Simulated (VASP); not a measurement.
# LaAl2Zn2 (I4/mmm) in VASP: single point with r2SCAN

Aim: the single point of LaAl2Zn2 with r2SCAN.

All numbers are computed with VASP 6.6.1; they aren't measurements. Logs are shortened: lines on timing, memory, paths and dates and some standing lists are left out, and cuts for length are marked.

## Step 1: The cell of the first run

The structure is tetragonal, space group I4/mmm (No. 139). Conventional cell: a = 4.252 Å, b = 4.252 Å, c = 10.927 Å, α = 90.00°, β = 90.00°, γ = 90.00°. La (site symmetry 4/mmm) has 10 Zn at 3.25 to 4.22 Å and 8 Al at 3.46 Å and 4 La at 4.25 Å within 4.3 Å. Al (site symmetry -4m2) has 4 Zn at 2.60 Å and 4 Al at 3.01 Å and 4 La at 3.46 Å within 3.5 Å. Zn (site symmetry 4mm) has 1 Zn at 2.48 Å and 4 Al at 2.60 Å and 4 La at 3.25 Å within 3.3 Å.

## Step 2: Single point, r2SCAN

POSCAR

```
LaAl2Zn2
1.0
   -2.1261861192      2.1261861192      5.4634284348
    2.1261861192     -2.1261861192      5.4634284348
    2.1261861192      2.1261861192     -5.4634284348
La Al Zn
1 2 2
Direct
    0.0000000000      0.0000000000      0.0000000000
    0.7500000000      0.2500000000      0.5000000000
    0.2500000000      0.7500000000      0.5000000000
    0.3864700058      0.3864700058      0.0000000000
    0.6135299942      0.6135299942      0.0000000000
```

INCAR.step1

```
  PREC = Accurate
  ENCUT = 520
  ISMEAR = -1
  SIGMA = 0.1
  LREAL = F
  LASPH = T
  NELM = 100
  NBANDS = 28
  GGA = PE
  ALGO = Normal
  EDIFF = 1E-4
  LWAVE = T
  LCHARG = F
```

INCAR.step2

```
  PREC = Accurate
  ENCUT = 520
  EDIFF = 1E-7
  ISMEAR = -1
  SIGMA = 0.1
  LREAL = F
  LASPH = T
  NELM = 100
  ALGO = Normal
  ISIF = 2
  LWAVE = F
  LCHARG = F
  METAGGA = R2SCAN
  LMIXTAU = T
  NBANDS = 28
  ISTART = 1
```

KPOINTS

```
Automatic mesh
0
Gamma
  8 8 8
```

Potentials or basis: VASP PAW PBE potentials, release 64 (La, Al, Zn).

The run is started by

```sh
> cat potpaw_PBE.64/La/POTCAR potpaw_PBE.64/Al/POTCAR potpaw_PBE.64/Zn/POTCAR > POTCAR
> cp INCAR.step1 INCAR
> mpirun -np 1 vasp_std > vasp.out
> cp INCAR.step2 INCAR
> mpirun -np 1 vasp_std > vasp.out
```

OUTCAR:

```text
PREC = Accurate
   ENCUT = 520
   EDIFF = 1E-7
   ISMEAR = -1
   LREAL = F
   LASPH = T
   NELM = 100
   ISIF = 2
   METAGGA = R2SCAN
   ISTART = 1

 ion  position               nearest neighbor table
   1  0.000  0.000  0.000-   5 3.25   5 3.25   5 3.25   4 3.25   5 3.25   4 3.25   4 3.25   4 3.25
                             2 3.46   3 3.46   2 3.46   3 3.46   2 3.46   2 3.46   3 3.46   3 3.46
   2  0.750  0.250  0.500-   4 2.60   5 2.60   4 2.60   5 2.60   3 3.01   3 3.01   3 3.01   3 3.01
                             1 3.46   1 3.46   1 3.46   1 3.46
   3  0.250  0.750  0.500-   4 2.60   5 2.60   4 2.60   5 2.60   2 3.01   2 3.01   2 3.01   2 3.01
                             1 3.46   1 3.46   1 3.46   1 3.46
   4  0.386  0.386  0.000-   5 2.48   3 2.60   2 2.60   3 2.60   2 2.60   1 3.25   1 3.25   1 3.25
                             1 3.25
   5  0.614  0.614  0.000-   4 2.48   2 2.60   3 2.60   2 2.60   3 2.60   1 3.25   1 3.25   1 3.25
                             1 3.25

  LATTYP: Found a body centered tetragonal cell.
 ALAT       =     4.2523722384
 C/A-ratio  =     2.5695908676

  Lattice vectors:

 A1 = (  -2.1261861192,   2.1261861192,   5.4634284348)
 A2 = (   2.1261861192,  -2.1261861192,   5.4634284348)
 A3 = (   2.1261861192,   2.1261861192,  -5.4634284348)

Analysis of symmetry for initial positions (statically):
=====================================================================
 Subroutine PRICEL returns:
 Original cell was already a primitive cell.

 Routine SETGRP: Setting up the symmetry group for a
 body centered tetragonal supercell.

 Subroutine GETGRP returns: Found 16 space group operations
 (whereof 16 operations were pure point group operations)
 out of a pool of 16 trial point group operations.

The static configuration has the point symmetry D_4h.

Analysis of symmetry for dynamics (positions and initial velocities):
=====================================================================
 Subroutine PRICEL returns:
 Original cell was already a primitive cell.

 Routine SETGRP: Setting up the symmetry group for a
 body centered tetragonal supercell.

 Subroutine GETGRP returns: Found 16 space group operations
 (whereof 16 operations were pure point group operations)
 out of a pool of 16 trial point group operations.

The dynamic configuration has the point symmetry D_4h.

 Subroutine INISYM returns: Found 16 space group operations
 (whereof 16 operations are pure point group operations),
 and found     1 'primitive' translations

[... 104 lines left out ...]
   IBRION =     -1    ionic relax: 0-MD 1-quasi-New 2-CG
   NFREE  =      0    steps in history (QN), initial steepest desc. (CG)
   ISIF   =      2    stress and relaxation
   ISYM   =      2    0-nonsym 1-usesym 2-fastsym
   POTIM  = 0.5000    time-step for ionic-motion
   TEBEG  =    0.0;   TEEND  =   0.0 temperature during run
   PSTRESS=    0.0 pullay stress
   NELECT =      41.0000    total number of electrons
   NUPDOWN=      -1.0000    fix difference up-down
   EMIN   =  10.00;   EMAX   =-10.00  energy-range for DOS
   EFERMI =   0.00;   METHOD = LEGACY
   ISMEAR =    -1;   SIGMA  =   0.10  broadening in eV -4-tet -1-fermi 0-gaus
   EFERMI_NEDOS =   21; number of points for ismear=-14 and -15
   IALGO  =     38    algorithm
   IMIX   =      4    mixing-type and parameters
     AMIX     =   0.40;   BMIX     =  1.00
     AMIX_MAG =   1.60;   BMIX_MAG =  1.00
  volume/ion in A,a.u.               =      19.76       133.34
  Fermi-wavevector in a.u.,A,eV,Ry     =   1.221125  2.307592 20.288282  1.491147
  Thomas-Fermi vector in A             =   2.356318
   LORBIT       =      0    0 simple, 1 ext, 2 COOP (PROOUT), +10 PAW based schemes
   METAGGA = R2SCAN    functional components
   LHFCALC =     F    Hartree Fock is set to
   AEXX    =    0.0000 exact exchange contribution
   IVDW    =     0    specifies the selected vdW correction
   LEPSILON=     F    determine dielectric tensor
   LRPA    =     F    only Hartree local field effects (RPA)
 non-spin polarized calculation
  energy-cutoff  :      520.00
  volume of cell :       98.79
 maximum number of plane-waves:      2689
 NGX is ok and might be reduce to    48
   NGX = 23   NGY = 23   NGZ = 23

 number of electron      41.0000000 magnetization

 Free energy of the ion-electron system (eV)
  ---------------------------------------------------
  ext. energy  EPLUGINS =         0.00000000
  ---------------------------------------------------
  free energy    TOTEN  =       -63.59575597 eV

  energy without entropy =      -63.55259980  energy(sigma->0) =      -63.57417788

 E-fermi :   6.2561     XC(G=0): -11.2073

 val. band max:        6.1941999793   @ k =  -0.3750   0.5000   0.3750
 cond. band min:       6.3172264883   @ k =   0.5000   0.0000   0.0000
 fundamental gap:      0.1230265090
 Fermi energy:         6.2561432361

 k-point     1 :       0.0000    0.0000    0.0000
  band No.  band energies     occupation
      1     -27.4405      2.00000
      2     -10.8741      2.00000
      3     -10.6226      2.00000
      4     -10.6226      2.00000
      5      -3.3732      2.00000
      6      -1.6273      2.00000
[... 733 lines left out ...]
     27       8.9436      0.00000
     28       8.9697      0.00000

 [... further k-points ...]

------------------------ aborting loop because EDIFF is reached ----------------------------------------

  FORCE on cell =-STRESS in cart. coord.  units (eV):
  Direction    XX          YY          ZZ          XY          YZ          ZX
  --------------------------------------------------------------------------------------
  -------------------------------------------------------------------------------------
  Total       -0.0407515     -0.0407515      0.0053058      0.0000000      0.0000000      0.0000000
  in kB       -0.6608862     -0.6608862      0.0860459      0.0000000      0.0000000      0.0000000
  external PRESSURE =      -0.4119088 kB  Pullay stress =       0.0000000 kB

 VOLUME and BASIS-vectors are now :
 -----------------------------------------------------------------------------
  energy-cutoff  :      520.00
  volume of cell :       98.79
      direct lattice vectors                 reciprocal lattice vectors
    -2.126186119  2.126186119  5.463428435     0.000000000  0.235162856  0.091517626
     2.126186119 -2.126186119  5.463428435     0.235162856  0.000000000  0.091517626
     2.126186119  2.126186119 -5.463428435     0.235162856  0.235162856  0.000000000

 POSITION                                       TOTAL-FORCE (eV/Angst)
 -----------------------------------------------------------------------------------
      0.00000      0.00000      0.00000         0.000000      0.000000      0.000000
      0.00000      2.12619      2.73171         0.000000      0.000000     -0.000000
      2.12619      0.00000      2.73171         0.000000      0.000000      0.000000
      0.00000      0.00000      4.22290        -0.000000      0.000000      0.001499
      0.00000      0.00000      6.70395        -0.000000     -0.000000     -0.001499
 -----------------------------------------------------------------------------------
    total drift:                                0.000000     -0.000000     -0.000000

  FREE ENERGIE OF THE ION-ELECTRON SYSTEM (eV)
  ---------------------------------------------------
  free  energy   TOTEN  =       -63.5957559663 eV

  energy  without entropy=      -63.5525997973  energy(sigma->0) =      -63.57417788
```

OUTCAR.step1:

```text
PREC = Accurate
   ENCUT = 520
   ISMEAR = -1
   LREAL = F
   LASPH = T
[... 981 lines left out ...]
      0.00000      2.12619      2.73171        -0.000000     -0.000000      0.000000
      2.12619      0.00000      2.73171        -0.000000     -0.000000      0.000000
      0.00000      0.00000      4.22290        -0.000000     -0.000000      0.028444
      0.00000      0.00000      6.70395         0.000000      0.000000     -0.028444
 -----------------------------------------------------------------------------------
    total drift:                                0.000000     -0.000000      0.000000

  FREE ENERGIE OF THE ION-ELECTRON SYSTEM (eV)
  ---------------------------------------------------
  free  energy   TOTEN  =       -16.9005985927 eV

  energy  without entropy=      -16.8541671730  energy(sigma->0) =      -16.87738288
```

Run time: 46 min. Hardware: 1 thread of Oxide Virtual Turin-like, shared host; peak memory 0.46 GiB.

What came out:

```
Free energy            : -63.5958 eV
Pressure               : 0.0 GPa
Band gap on the k mesh : zero (an odd number of electrons rules out a gap without spin polarisation)
```

Caveat: the PAW data sets were made with another functional, which shifts forces and pressure a little; spin-orbit coupling is left out, which moves the levels of the heavy elements.

The gap in the log of VASP goes by the Fermi energy; the results here count the filled bands.